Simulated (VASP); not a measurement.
# GdAl (Pm-3m) in VASP: notebook

The runs below take GdAl through single point, with r2SCAN.

All numbers are computed with VASP 6.6.1; they aren't measurements. Logs are shortened: lines on timing, memory, paths and dates and some standing lists are left out, and cuts for length are marked.

### 1 The cell of the first run

It takes space group Pm-3m (No. 221, cubic). The conventional cell has a = 3.159 Å, b = 3.159 Å, c = 3.159 Å, α = 90.00°, β = 90.00°, γ = 90.00°. Gd (site symmetry m-3m) has 8 Al at 2.74 Å and 6 Gd at 3.16 Å within 3.6 Å. Al (site symmetry m-3m) has 8 Gd at 2.74 Å and 6 Al at 3.16 Å within 3.6 Å.

### 2 Single point, r2SCAN, collinear spin, ferromagnetic start (15.76 Å³/atom)

The input, POSCAR:

```
GdAl
1.0
    3.1587187838      0.0000000000      0.0000000000
    0.0000000000      3.1587187838      0.0000000000
    0.0000000000      0.0000000000      3.1587187838
Gd Al
1 1
Direct
    0.0000000000      0.0000000000      0.0000000000
    0.5000000000      0.5000000000      0.5000000000
```

The input, INCAR.step1:

```
SYSTEM = GdAl
PREC     = Accurate       ! precision mode
ENCUT    = 520            ! plane-wave cutoff, eV
ISMEAR   = -1             ! smearing method
SIGMA    = 0.05           ! smearing width, eV
LREAL    = .False.        ! projectors in reciprocal space
LASPH    = .True.         ! aspherical terms in the spheres
NELM     = 150            ! most SCF steps
ISPIN    = 2              ! spin polarisation
MAGMOM   = 7 0            ! initial moments
LMAXMIX  = 6              ! l up to which the mixer works
NBANDS   = 22             ! bands
GGA      = PE             ! functional
ALGO     = Normal         ! electronic algorithm
EDIFF    = 1E-4           ! SCF threshold, eV
LWAVE    = .True.         ! write WAVECAR
LCHARG   = .False.        ! write CHGCAR
```

The input, INCAR.step2:

```
SYSTEM = GdAl
PREC     = Accurate       ! precision mode
ENCUT    = 520            ! plane-wave cutoff, eV
EDIFF    = 1E-6           ! SCF threshold, eV
ISMEAR   = -1             ! smearing method
SIGMA    = 0.05           ! smearing width, eV
LREAL    = .False.        ! projectors in reciprocal space
LASPH    = .True.         ! aspherical terms in the spheres
NELM     = 150            ! most SCF steps
ALGO     = Normal         ! electronic algorithm
ISIF     = 2              ! what is computed and relaxed
LWAVE    = .False.        ! write WAVECAR
LCHARG   = .False.        ! write CHGCAR
ISPIN    = 2              ! spin polarisation
MAGMOM   = 7 0            ! initial moments
LORBIT   = 11             ! projections on sites
LMAXMIX  = 6              ! l up to which the mixer works
METAGGA  = R2SCAN         ! meta-GGA
LMIXTAU  = .True.       
NBANDS   = 22             ! bands
ISTART   = 1
```

The input, KPOINTS:

```
Automatic mesh
0
Gamma
  9 9 9
  0 0 0
```

Potentials or basis: VASP PAW PBE potentials, release 64 (Gd, Al).

The run is started by

```
$ cat potpaw_PBE.64/Gd/POTCAR potpaw_PBE.64/Al/POTCAR > POTCAR
$ cp INCAR.step1 INCAR
$ mpirun -np 1 vasp_std > vasp.out
$ cp INCAR.step2 INCAR
$ mpirun -np 1 vasp_std > vasp.out
```

OUTCAR:

```text
SYSTEM = GdAl
   PREC = Accurate
   ENCUT = 520
   EDIFF = 1E-6
   ISMEAR = -1
   LREAL = .False.
   LASPH = .True.
   NELM = 150
   ISIF = 2
   ISPIN = 2
   LORBIT = 11
   METAGGA = R2SCAN
   ISTART = 1

 ion  position               nearest neighbor table
   1  0.000  0.000  0.000-   2 2.74   2 2.74   2 2.74   2 2.74   2 2.74   2 2.74   2 2.74   2 2.74

   2  0.500  0.500  0.500-   1 2.74   1 2.74   1 2.74   1 2.74   1 2.74   1 2.74   1 2.74   1 2.74

  LATTYP: Found a simple cubic cell.
 ALAT       =     3.1587187838

  Lattice vectors:

 A1 = (   3.1587187838,   0.0000000000,   0.0000000000)
 A2 = (   0.0000000000,   3.1587187838,   0.0000000000)
 A3 = (   0.0000000000,   0.0000000000,   3.1587187838)

Analysis of symmetry for initial positions (statically):
=====================================================================
 Subroutine PRICEL returns:
 Original cell was already a primitive cell.

 Routine SETGRP: Setting up the symmetry group for a
 simple cubic supercell.

 Subroutine GETGRP returns: Found 48 space group operations
 (whereof 48 operations were pure point group operations)
 out of a pool of 48 trial point group operations.

The static configuration has the point symmetry O_h .

Analysis of symmetry for dynamics (positions and initial velocities):
=====================================================================
 Subroutine PRICEL returns:
 Original cell was already a primitive cell.

 Routine SETGRP: Setting up the symmetry group for a
 simple cubic supercell.

 Subroutine GETGRP returns: Found 48 space group operations
 (whereof 48 operations were pure point group operations)
 out of a pool of 48 trial point group operations.

The dynamic configuration has the point symmetry O_h .

Analysis of structural, dynamic, and magnetic symmetry:
=====================================================================
 Subroutine PRICEL returns:
 Original cell was already a primitive cell.

 Routine SETGRP: Setting up the symmetry group for a
 simple cubic supercell.

 Subroutine GETGRP returns: Found 48 space group operations
 (whereof 48 operations were pure point group operations)
 out of a pool of 48 trial point group operations.

The overall configuration has the point symmetry O_h .

 Subroutine INISYM returns: Found 48 space group operations
 (whereof 48 operations are pure point group operations),
 and found     1 'primitive' translations

----------------------------------------------------------------------------------------

                                     Primitive cell

  volume of cell :      31.5161

  direct lattice vectors                    reciprocal lattice vectors
     3.158718784  0.000000000  0.000000000     0.316584055  0.000000000  0.000000000
     0.000000000  3.158718784  0.000000000     0.000000000  0.316584055  0.000000000
     0.000000000  0.000000000  3.158718784     0.000000000  0.000000000  0.316584055

  length of vectors
     3.158718784  3.158718784  3.158718784     0.316584055  0.316584055  0.316584055

  position of ions in fractional coordinates (direct lattice)
     0.000000000  0.000000000  0.000000000
     0.500000000  0.500000000  0.500000000

  ion indices of the primitive-cell ions
   primitive index   ion index
                 1           1
                 2           2

----------------------------------------------------------------------------------------

 KPOINTS: Automatic mesh

Automatic generation of k-mesh.
 Grid dimensions read from file:
 generate k-points for:    9    9    9

 Generating k-lattice:

  Cartesian coordinates                     Fractional coordinates (reciprocal lattice)
     0.035176006  0.000000000  0.000000000     0.111111111  0.000000000  0.000000000
     0.000000000  0.035176006  0.000000000     0.000000000  0.111111111  0.000000000
     0.000000000  0.000000000  0.035176006     0.000000000  0.000000000  0.111111111

  Length of vectors
     0.035176006  0.035176006  0.035176006

  Shift w.r.t. Gamma in fractional coordinates (k-lattice)
     0.000000000  0.000000000  0.000000000

 Subroutine IBZKPT returns following result:
 ===========================================

 Found     35 irreducible k-points:

 Following reciprocal coordinates:
            Coordinates               Weight
  0.000000  0.000000  0.000000      1.000000
  0.111111  0.000000  0.000000      6.000000
  0.222222  0.000000  0.000000      6.000000
  0.333333  0.000000  0.000000      6.000000
  0.444444  0.000000  0.000000      6.000000
  0.111111  0.111111  0.000000     12.000000
[... 16 lines left out ...]
  0.333333  0.333333  0.111111     24.000000
  0.444444  0.333333  0.111111     48.000000
 [... further k-points ...]
   k-points           NKPTS =     35   k-points in BZ     NKDIM =     35   number of bands    NBANDS=     22
   number of dos      NEDOS =    301   number of ions     NIONS =      2
   total plane-waves  NPLWV =  13824
   dimension x,y,z NGX =    24 NGY =   24 NGZ =   24
   dimension x,y,z NGXF=    48 NGYF=   48 NGZF=   48
   ions per type =               1   1
   NGX,Y,Z   is equivalent  to a cutoff of  12.63, 12.63, 12.63 a.u.
   NGXF,Y,Z  is equivalent  to a cutoff of  25.26, 25.26, 25.26 a.u.
 SYSTEM =  GdAl
   PREC   = accura    normal or accurate (medium, high low for compatibility)
   ISTART =      1    job   : 0-new  1-cont  2-samecut
   ICHARG =      0    charge: 1-file 2-atom 10-const
   ISPIN  =      2    spin polarized calculation?
   LNONCOLLINEAR =      F non collinear calculations
   LSORBIT =      F    spin-orbit coupling
   LASPH  =      T    aspherical Exc in radial PAW
   ENCUT  =  520.0 eV  38.22 Ry    6.18 a.u.   5.87  5.87  5.87*2*pi/ulx,y,z
   NELM   =    150;   NELMIN=  2; NELMDL=  0     # of ELM steps
   EDIFF  = 0.1E-05   stopping-criterion for ELM
   LREAL  =      F    real-space projection
   EDIFFG = 0.1E-04   stopping-criterion for IOM
   NSW    =      0    number of steps for IOM
   IBRION =     -1    ionic relax: 0-MD 1-quasi-New 2-CG
   NFREE  =      0    steps in history (QN), initial steepest desc. (CG)
   ISIF   =      2    stress and relaxation
   ISYM   =      2    0-nonsym 1-usesym 2-fastsym
   POTIM  = 0.5000    time-step for ionic-motion
   TEBEG  =    0.0;   TEEND  =   0.0 temperature during run
   PSTRESS=    0.0 pullay stress
   NELECT =      21.0000    total number of electrons
   NUPDOWN=      -1.0000    fix difference up-down
   EMIN   =  10.00;   EMAX   =-10.00  energy-range for DOS
   EFERMI =   0.00;   METHOD = LEGACY
   ISMEAR =    -1;   SIGMA  =   0.05  broadening in eV -4-tet -1-fermi 0-gaus
   EFERMI_NEDOS =   21; number of points for ismear=-14 and -15
   IALGO  =     38    algorithm
   IMIX   =      4    mixing-type and parameters
     AMIX     =   0.40;   BMIX     =  1.00
     AMIX_MAG =   1.60;   BMIX_MAG =  1.00
  volume/ion in A,a.u.               =      15.76       106.34
  Fermi-wavevector in a.u.,A,eV,Ry     =   1.429893  2.702107 27.818402  2.044595
  Thomas-Fermi vector in A             =   2.549798
   LORBIT       =     11    0 simple, 1 ext, 2 COOP (PROOUT), +10 PAW based schemes
   METAGGA = R2SCAN    functional components
   LHFCALC =     F    Hartree Fock is set to
   AEXX    =    0.0000 exact exchange contribution
   IVDW    =     0    specifies the selected vdW correction
   LEPSILON=     F    determine dielectric tensor
   LRPA    =     F    only Hartree local field effects (RPA)
 spin polarized calculation
  energy-cutoff  :      520.00
  volume of cell :       31.52
 maximum number of plane-waves:       870
 NGX is ok and might be reduce to    24
   NGX = 11   NGY = 11   NGZ = 11

 number of electron      21.0000005 magnetization       7.0731431

 Free energy of the ion-electron system (eV)
  ---------------------------------------------------
  ext. energy  EPLUGINS =         0.00000000
  ---------------------------------------------------
  free energy    TOTEN  =       -46.55506405 eV

  energy without entropy =      -46.55117574  energy(sigma->0) =      -46.55311990

 E-fermi :   7.9395     XC(G=0): -13.0366

 val. band max:        7.8925567406   @ k =   0.4444   0.4444   0.0000
 cond. band min:       7.9611811808   @ k =   0.4444   0.1111   0.1111
 fundamental gap:      0.0686244402
 Fermi energy:         7.9394513997

 spin component 1

 k-point     1 :       0.0000    0.0000    0.0000
  band No.  band energies     occupation
      1     -38.2302      1.00000
      2     -14.5740      1.00000
      3     -14.5740      1.00000
      4     -14.5740      1.00000
      5      -1.3923      1.00000
      6       3.4171      1.00000
[... 14 lines left out ...]
     21      20.4026      0.00000
     22      20.4026      0.00000

 k-point     2 :       0.1111    0.0000    0.0000
  band No.  band energies     occupation
      1     -38.2158      1.00000
      2     -14.7714      1.00000
      3     -14.5566      1.00000
      4     -14.5566      1.00000
      5      -1.0724      1.00000
      6       3.3904      1.00000
[... 14 lines left out ...]
     21      19.0296      0.00000
     22      20.8688      0.00000
[... 523 lines left out ...]
     21      20.0105      0.00000
     22      22.3283      0.00000

 k-point    24 :       0.4444    0.3333    0.1111
  band No.  band energies     occupation
      1     -38.0082      1.00000
      2     -15.7791      1.00000
      3     -15.4411      1.00000
      4     -14.4822      1.00000
      5       1.8979      1.00000
      6       3.2558      1.00000
[... 14 lines left out ...]
     21      19.9978      0.00000
     22      20.9402      0.00000

 [... further k-points ...]

 spin component 2

 k-point     1 :       0.0000    0.0000    0.0000
  band No.  band energies     occupation
      1     -34.5612      1.00000
      2     -12.0001      1.00000
      3     -12.0001      1.00000
      4     -12.0001      1.00000
      5      -0.9886      1.00000
      6       6.4276      1.00000
[... 14 lines left out ...]
     21      20.9260      0.00000
     22      20.9260      0.00000

 k-point     2 :       0.1111    0.0000    0.0000
  band No.  band energies     occupation
      1     -34.5426      1.00000
      2     -12.2536      1.00000
      3     -11.9774      1.00000
      4     -11.9774      1.00000
      5      -0.6365      1.00000
      6       6.5741      1.00000
[... 14 lines left out ...]
     21      19.6659      0.00000
     22      21.4031      0.00000
[... 523 lines left out ...]
     21      21.1590      0.00000
     22      22.8095      0.00000

 k-point    24 :       0.4444    0.3333    0.1111
  band No.  band energies     occupation
      1     -34.2757      1.00000
      2     -13.4540      1.00000
      3     -13.0382      1.00000
      4     -11.8669      1.00000
      5       2.2139      1.00000
      6       5.8828      1.00000
[... 14 lines left out ...]
     21      21.0293      0.00000
     22      21.5804      0.00000

 [... further k-points ...]

------------------------ aborting loop because EDIFF is reached ----------------------------------------

  FORCE on cell =-STRESS in cart. coord.  units (eV):
  Direction    XX          YY          ZZ          XY          YZ          ZX
  --------------------------------------------------------------------------------------
  -------------------------------------------------------------------------------------
  Total       10.6820384     10.6820384     10.6820384     -0.0000000     -0.0000000     -0.0000000
  in kB      543.0400092    543.0400092    543.0400092     -0.0000000     -0.0000000     -0.0000000
  external PRESSURE =     543.0400092 kB  Pullay stress =       0.0000000 kB

 VOLUME and BASIS-vectors are now :
 -----------------------------------------------------------------------------
  energy-cutoff  :      520.00
  volume of cell :       31.52
      direct lattice vectors                 reciprocal lattice vectors
     3.158718784  0.000000000  0.000000000     0.316584055  0.000000000  0.000000000
     0.000000000  3.158718784  0.000000000     0.000000000  0.316584055  0.000000000
     0.000000000  0.000000000  3.158718784     0.000000000  0.000000000  0.316584055

 POSITION                                       TOTAL-FORCE (eV/Angst)
 -----------------------------------------------------------------------------------
      0.00000      0.00000      0.00000         0.000000      0.000000      0.000000
      1.57936      1.57936      1.57936         0.000000      0.000000      0.000000
 -----------------------------------------------------------------------------------
    total drift:                                0.000000      0.000000      0.000000

  FREE ENERGIE OF THE ION-ELECTRON SYSTEM (eV)
  ---------------------------------------------------
  free  energy   TOTEN  =       -46.5550640506 eV

  energy  without entropy=      -46.5511757407  energy(sigma->0) =      -46.55311990

 total charge

# of ion       s       p       d       f       tot
--------------------------------------------------
    1        2.081   5.639   0.947   6.964  15.630
    2        0.502   0.482   0.000   0.000   0.983
--------------------------------------------------
tot          2.583   6.120   0.947   6.964  16.614

 magnetization (x)

# of ion       s       p       d       f       tot
--------------------------------------------------
    1        0.004  -0.111   0.137   6.780   6.810
    2       -0.019  -0.017   0.000   0.000  -0.036
--------------------------------------------------
tot         -0.016  -0.128   0.137   6.780   6.774
```

It took 2.3 min on 1 thread of AMD EPYC 9R45 (Zen 5), shared host; peak memory 0.16 GiB.

Results:

```
Free energy                                           : -46.5551 eV
Pressure                                              : 54.3 GPa
Net moment                                            : 7.07 μB per cell
Site moments                                          : Gd +6.81; Al -0.04 μB
Valence electrons inside the program's atomic spheres : Gd 15.63; Al 0.98
```

Caveat: the cell stands under pressure; the PAW data sets were made with another functional, which shifts forces and pressure a little; spin-orbit coupling is left out, which moves the levels of the heavy elements; semilocal functionals describe open f shells poorly, which spoils levels, moments and volumes. The state reached can hang on the start; a lower one may exist.

[end of part 1 of 2]
